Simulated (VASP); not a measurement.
# ScIr3 (Pm-3m) in VASP: single point with r2SCAN

Aim: the single point of ScIr3 with r2SCAN.

Everything below comes from runs of VASP 6.6.1. Logs are shortened: lines on timing, memory, paths and dates and some standing lists are left out, and cuts for length are marked.

## 1. The cell of the first run

Symmetry: Pm-3m, No. 221, cubic system. The conventional cell has a = 3.919 Å, b = 3.919 Å, c = 3.919 Å, α = 90.00°, β = 90.00°, γ = 90.00°. Sc (site symmetry m-3m) has 12 Ir at 2.77 Å within 3.7 Å. Within 3.7 Å of Ir (site symmetry 4/mmm) lie 4 Sc at 2.77 Å and 8 Ir at 2.77 Å.

## 2. Single point, r2SCAN

File POSCAR:

```
ScIr3
1.0
    3.9185416442      0.0000000000      0.0000000000
    0.0000000000      3.9185416442      0.0000000000
    0.0000000000      0.0000000000      3.9185416442
Sc Ir
1 3
Direct
    0.0000000000      0.0000000000      0.0000000000
    0.0000000000      0.5000000000      0.5000000000
    0.5000000000      0.5000000000      0.0000000000
    0.5000000000      0.0000000000      0.5000000000
```

File INCAR.step1:

```
  ALGO = Normal
  EDIFF = 1E-4
  ENCUT = 520
  GGA = PE
  ISMEAR = 0
  LASPH = True
  LCHARG = False
  LREAL = False
  LWAVE = True
  NBANDS = 27
  NELM = 80
  PREC = Accurate
  SIGMA = 0.05
```

File INCAR.step2:

```
  ALGO = Normal
  EDIFF = 1E-6
  ENCUT = 520
  ISIF = 2
  ISMEAR = 0
  ISTART = 1
  LASPH = True
  LCHARG = False
  LMIXTAU = True
  LREAL = False
  LWAVE = False
  METAGGA = R2SCAN
  NBANDS = 27
  NELM = 80
  PREC = Accurate
  SIGMA = 0.05
```

File KPOINTS:

```
k-points
0
Gamma
  12 12 12
```

Potentials or basis: VASP PAW PBE potentials, release 64 (Sc_sv, Ir).

Command:

```sh
> cat potpaw_PBE.64/Sc_sv/POTCAR potpaw_PBE.64/Ir/POTCAR > POTCAR
> cp INCAR.step1 INCAR
> mpirun -np 1 vasp_std > vasp.out
> cp INCAR.step2 INCAR
> mpirun -np 1 vasp_std > vasp.out
```

OUTCAR:

```text
EDIFF = 1E-6
   ENCUT = 520
   ISIF = 2
   ISMEAR = 0
   ISTART = 1
   LASPH = True
   LREAL = False
   METAGGA = R2SCAN
   NELM = 80
   PREC = Accurate

 ion  position               nearest neighbor table
   1  0.000  0.000  0.000-   2 2.77   3 2.77   4 2.77   2 2.77   4 2.77   2 2.77   3 2.77   2 2.77
                             3 2.77   4 2.77   4 2.77   3 2.77
   2  0.000  0.500  0.500-   1 2.77   3 2.77   4 2.77   1 2.77   3 2.77   1 2.77   4 2.77   1 2.77
                             3 2.77   4 2.77   3 2.77   4 2.77
   3  0.500  0.500  0.000-   1 2.77   2 2.77   4 2.77   2 2.77   4 2.77   1 2.77   4 2.77   4 2.77
                             1 2.77   2 2.77   2 2.77   1 2.77
   4  0.500  0.000  0.500-   1 2.77   2 2.77   3 2.77   1 2.77   3 2.77   2 2.77   3 2.77   3 2.77
                             1 2.77   2 2.77   1 2.77   2 2.77

  LATTYP: Found a simple cubic cell.
 ALAT       =     3.9185416442

  Lattice vectors:

 A1 = (   3.9185416442,   0.0000000000,   0.0000000000)
 A2 = (   0.0000000000,   3.9185416442,   0.0000000000)
 A3 = (   0.0000000000,   0.0000000000,   3.9185416442)

Analysis of symmetry for initial positions (statically):
=====================================================================
 Subroutine PRICEL returns:
 Original cell was already a primitive cell.

 Routine SETGRP: Setting up the symmetry group for a
 simple cubic supercell.

 Subroutine GETGRP returns: Found 48 space group operations
 (whereof 48 operations were pure point group operations)
 out of a pool of 48 trial point group operations.

The static configuration has the point symmetry O_h .

Analysis of symmetry for dynamics (positions and initial velocities):
=====================================================================
 Subroutine PRICEL returns:
 Original cell was already a primitive cell.

 Routine SETGRP: Setting up the symmetry group for a
 simple cubic supercell.

 Subroutine GETGRP returns: Found 48 space group operations
 (whereof 48 operations were pure point group operations)
 out of a pool of 48 trial point group operations.

The dynamic configuration has the point symmetry O_h .

 Subroutine INISYM returns: Found 48 space group operations
 (whereof 48 operations are pure point group operations),
 and found     1 'primitive' translations

----------------------------------------------------------------------------------------

                                     Primitive cell

  volume of cell :      60.1691

  direct lattice vectors                    reciprocal lattice vectors
     3.918541644  0.000000000  0.000000000     0.255196982  0.000000000  0.000000000
     0.000000000  3.918541644  0.000000000     0.000000000  0.255196982  0.000000000
     0.000000000  0.000000000  3.918541644     0.000000000  0.000000000  0.255196982

  length of vectors
     3.918541644  3.918541644  3.918541644     0.255196982  0.255196982  0.255196982

  position of ions in fractional coordinates (direct lattice)
     0.000000000  0.000000000  0.000000000
     0.000000000  0.500000000  0.500000000
     0.500000000  0.500000000  0.000000000
     0.500000000  0.000000000  0.500000000

  ion indices of the primitive-cell ions
   primitive index   ion index
                 1           1
                 2           2
                 3           3
                 4           4

----------------------------------------------------------------------------------------

 KPOINTS: k-points

Automatic generation of k-mesh.
 Grid dimensions read from file:
 generate k-points for:   12   12   12

 Generating k-lattice:

  Cartesian coordinates                     Fractional coordinates (reciprocal lattice)
     0.021266415  0.000000000  0.000000000     0.083333333  0.000000000  0.000000000
     0.000000000  0.021266415  0.000000000     0.000000000  0.083333333  0.000000000
     0.000000000  0.000000000  0.021266415     0.000000000  0.000000000  0.083333333

  Length of vectors
     0.021266415  0.021266415  0.021266415

  Shift w.r.t. Gamma in fractional coordinates (k-lattice)
     0.000000000  0.000000000  0.000000000

 Subroutine IBZKPT returns following result:
 ===========================================

 Found     84 irreducible k-points:

 Following reciprocal coordinates:
            Coordinates               Weight
  0.000000  0.000000  0.000000      1.000000
  0.083333  0.000000  0.000000      6.000000
  0.166667  0.000000  0.000000      6.000000
  0.250000  0.000000  0.000000      6.000000
  0.333333  0.000000  0.000000      6.000000
  0.416667  0.000000  0.000000      6.000000
[... 16 lines left out ...]
  0.333333  0.333333  0.000000     12.000000
  0.416667  0.333333  0.000000     24.000000
 [... further k-points ...]
   k-points           NKPTS =     84   k-points in BZ     NKDIM =     84   number of bands    NBANDS=     27
   number of dos      NEDOS =    301   number of ions     NIONS =      4
   total plane-waves  NPLWV =  27000
   dimension x,y,z NGX =    30 NGY =   30 NGZ =   30
   dimension x,y,z NGXF=    60 NGYF=   60 NGZF=   60
   ions per type =               1   3
   NGX,Y,Z   is equivalent  to a cutoff of  12.73, 12.73, 12.73 a.u.
   NGXF,Y,Z  is equivalent  to a cutoff of  25.46, 25.46, 25.46 a.u.
 SYSTEM =  unknown system
   PREC   = accura    normal or accurate (medium, high low for compatibility)
   ISTART =      1    job   : 0-new  1-cont  2-samecut
   ICHARG =      0    charge: 1-file 2-atom 10-const
   ISPIN  =      1    spin polarized calculation?
   LNONCOLLINEAR =      F non collinear calculations
   LSORBIT =      F    spin-orbit coupling
   LASPH  =      T    aspherical Exc in radial PAW
   ENCUT  =  520.0 eV  38.22 Ry    6.18 a.u.   7.29  7.29  7.29*2*pi/ulx,y,z
   NELM   =     80;   NELMIN=  2; NELMDL=  0     # of ELM steps
   EDIFF  = 0.1E-05   stopping-criterion for ELM
   LREAL  =      F    real-space projection
   EDIFFG = 0.1E-04   stopping-criterion for IOM
   NSW    =      0    number of steps for IOM
   IBRION =     -1    ionic relax: 0-MD 1-quasi-New 2-CG
   NFREE  =      0    steps in history (QN), initial steepest desc. (CG)
   ISIF   =      2    stress and relaxation
   ISYM   =      2    0-nonsym 1-usesym 2-fastsym
   POTIM  = 0.5000    time-step for ionic-motion
   TEBEG  =    0.0;   TEEND  =   0.0 temperature during run
   PSTRESS=    0.0 pullay stress
   NELECT =      38.0000    total number of electrons
   NUPDOWN=      -1.0000    fix difference up-down
   EMIN   =  10.00;   EMAX   =-10.00  energy-range for DOS
   EFERMI =   0.00;   METHOD = LEGACY
   ISMEAR =     0;   SIGMA  =   0.05  broadening in eV -4-tet -1-fermi 0-gaus
   EFERMI_NEDOS =   21; number of points for ismear=-14 and -15
   IALGO  =     38    algorithm
   IMIX   =      4    mixing-type and parameters
     AMIX     =   0.40;   BMIX     =  1.00
     AMIX_MAG =   1.60;   BMIX_MAG =  1.00
  volume/ion in A,a.u.               =      15.04       101.51
  Fermi-wavevector in a.u.,A,eV,Ry     =   1.404575  2.654262 26.841990  1.972831
  Thomas-Fermi vector in A             =   2.527123
   LORBIT       =      0    0 simple, 1 ext, 2 COOP (PROOUT), +10 PAW based schemes
   METAGGA = R2SCAN    functional components
   LHFCALC =     F    Hartree Fock is set to
   AEXX    =    0.0000 exact exchange contribution
   IVDW    =     0    specifies the selected vdW correction
   LEPSILON=     F    determine dielectric tensor
   LRPA    =     F    only Hartree local field effects (RPA)
 non-spin polarized calculation
 Gauss-broadening in eV      SIGMA  =   0.05
  energy-cutoff  :      520.00
  volume of cell :       60.17
 maximum number of plane-waves:      1647
 NGX is ok and might be reduce to    30
   NGX = 15   NGY = 15   NGZ = 15

 number of electron      37.9999990 magnetization

 Free energy of the ion-electron system (eV)
  ---------------------------------------------------
  ext. energy  EPLUGINS =         0.00000000
  ---------------------------------------------------
  free energy    TOTEN  =      -171.15060801 eV

  energy without entropy =     -171.14359343  energy(sigma->0) =     -171.14710072

 E-fermi :   8.0996     XC(G=0): -14.3754

 val. band max:        8.0923460866   @ k =   0.5000   0.2500   0.2500
 cond. band min:       8.1033423461   @ k =   0.0833   0.0000   0.0000
 fundamental gap:      0.0109962596
 Fermi energy:         8.0996065219

 k-point     1 :       0.0000    0.0000    0.0000
  band No.  band energies     occupation
      1     -42.2848      2.00000
      2     -20.0161      2.00000
      3     -20.0161      2.00000
      4     -20.0161      2.00000
      5      -1.3167      2.00000
      6       1.6918      2.00000
[... 19 lines left out ...]
     26      13.7623      0.00000
     27      13.7623      0.00000

 k-point     2 :       0.0833    0.0000    0.0000
  band No.  band energies     occupation
      1     -42.2844      2.00000
      2     -20.0212      2.00000
      3     -20.0170      2.00000
      4     -20.0170      2.00000
      5      -1.2166      2.00000
      6       1.7578      2.00000
[... 19 lines left out ...]
     26      13.7560      0.00000
     27      13.8786      0.00000

 k-point     3 :       0.1667    0.0000    0.0000
  band No.  band energies     occupation
      1     -42.2834      2.00000
      2     -20.0352      2.00000
      3     -20.0194      2.00000
      4     -20.0194      2.00000
      5      -0.9229      2.00000
      6       1.9461      2.00000
[... 19 lines left out ...]
     26      13.7387      0.00000
     27      14.4235      0.00000

 k-point     4 :       0.2500    0.0000    0.0000
  band No.  band energies     occupation
      1     -42.2821      2.00000
      2     -20.0543      2.00000
      3     -20.0228      2.00000
      4     -20.0228      2.00000
      5      -0.4577      2.00000
      6       2.2214      2.00000
[... 19 lines left out ...]
     26      13.7175      0.00000
     27      15.3674      0.00000

 k-point     5 :       0.3333    0.0000    0.0000
  band No.  band energies     occupation
      1     -42.2808      2.00000
      2     -20.0732      2.00000
      3     -20.0262      2.00000
      4     -20.0262      2.00000
      5       0.1287      2.00000
      6       2.4631      2.00000
[... 19 lines left out ...]
     26      13.6983      0.00000
     27      16.4421      0.00000

 k-point     6 :       0.4167    0.0000    0.0000
  band No.  band energies     occupation
      1     -42.2798      2.00000
      2     -20.0870      2.00000
      3     -20.0286      2.00000
      4     -20.0286      2.00000
      5       0.7174      2.00000
      6       2.5064      2.00000
[... 444 lines left out ...]
      1     -42.2787      2.00000
      2     -20.0777      2.00000
      3     -20.0493      2.00000
      4     -20.0346      2.00000
      5       1.3787      2.00000
      6       2.9335      2.00000
[... 19 lines left out ...]
     26      12.4246      0.00000
     27      14.8939      0.00000

 k-point    22 :       0.5000    0.2500    0.0000
  band No.  band energies     occupation
      1     -42.2785      2.00000
      2     -20.0809      2.00000
      3     -20.0497      2.00000
      4     -20.0355      2.00000
      5       1.6950      2.00000
      6       2.7580      2.00000
[... 19 lines left out ...]
     26      12.4215      0.00000
     27      14.9709      0.00000

 k-point    23 :       0.3333    0.3333    0.0000
  band No.  band energies     occupation
      1     -42.2787      2.00000
      2     -20.0695      2.00000
      3     -20.0566      2.00000
      4     -20.0354      2.00000
      5       1.3008      2.00000
      6       3.3060      2.00000
[... 19 lines left out ...]
     26      12.3557      0.00000
     27      14.5518      0.00000

 k-point    24 :       0.4167    0.3333    0.0000
  band No.  band energies     occupation
      1     -42.2782      2.00000
      2     -20.0732      2.00000
      3     -20.0595      2.00000
      4     -20.0376      2.00000
      5       1.8196      2.00000
      6       3.1039      2.00000
[... 19 lines left out ...]
     26      12.1763      0.00000
     27      14.6284      0.00000

 [... further k-points ...]

------------------------ aborting loop because EDIFF is reached ----------------------------------------

  FORCE on cell =-STRESS in cart. coord.  units (eV):
  Direction    XX          YY          ZZ          XY          YZ          ZX
  --------------------------------------------------------------------------------------
  -------------------------------------------------------------------------------------
  Total        0.6488611      0.6488611      0.6488611      0.0000000      0.0000000     -0.0000000
  in kB       17.2778200     17.2778200     17.2778200      0.0000000      0.0000000     -0.0000000
  external PRESSURE =      17.2778200 kB  Pullay stress =       0.0000000 kB

 VOLUME and BASIS-vectors are now :
 -----------------------------------------------------------------------------
  energy-cutoff  :      520.00
  volume of cell :       60.17
      direct lattice vectors                 reciprocal lattice vectors
     3.918541644  0.000000000  0.000000000     0.255196982  0.000000000  0.000000000
     0.000000000  3.918541644  0.000000000     0.000000000  0.255196982  0.000000000
     0.000000000  0.000000000  3.918541644     0.000000000  0.000000000  0.255196982

 POSITION                                       TOTAL-FORCE (eV/Angst)
 -----------------------------------------------------------------------------------
      0.00000      0.00000      0.00000         0.000000      0.000000      0.000000
      0.00000      1.95927      1.95927         0.000000      0.000000      0.000000
      1.95927      1.95927      0.00000         0.000000      0.000000      0.000000
      1.95927      0.00000      1.95927         0.000000      0.000000      0.000000
 -----------------------------------------------------------------------------------
    total drift:                                0.000000      0.000000     -0.000000

  FREE ENERGIE OF THE ION-ELECTRON SYSTEM (eV)
  ---------------------------------------------------
  free  energy   TOTEN  =      -171.1506080088 eV

  energy  without entropy=     -171.1435934288  energy(sigma->0) =     -171.14710072
```

It took 12 min on 1 thread of Intel Xeon 8259CL, shared host; peak memory 0.26 GiB.

Results:

- Free energy: -171.1506 eV
- Pressure: 1.7 GPa
- Band gap on the k mesh: zero (bands 19 and 20 overlap by 2.72 eV)

Levels at points of the mesh, in eV from the Fermi level:
| k point | band 16 | band 17 | band 18 | band 19 | band 20 | band 21 | band 22 | band 23 |
| --- | --- | --- | --- | --- | --- | --- | --- | --- |
| (0.00, 0.00, 0.00) | 0.10 | 1.57 | 2.15 | 2.15 | 2.15 | 3.08 | 3.08 | 3.08 |
| (0.50, 0.00, 0.00) | -1.73 | -1.02 | -0.99 | -0.99 | 0.43 | 2.16 | 2.59 | 2.59 |
| (0.50, 0.50, 0.00) | -1.62 | -1.62 | -1.60 | -0.61 | -0.57 | -0.54 | 3.26 | 3.26 |
| (0.50, 0.50, 0.50) | -1.27 | -0.04 | 0.88 | 0.88 | 0.88 | 1.60 | 1.60 | 1.60 |

Caveat: the PAW data sets were made with another functional, which shifts forces and pressure a little; spin-orbit coupling is left out, which moves the levels of the heavy elements.
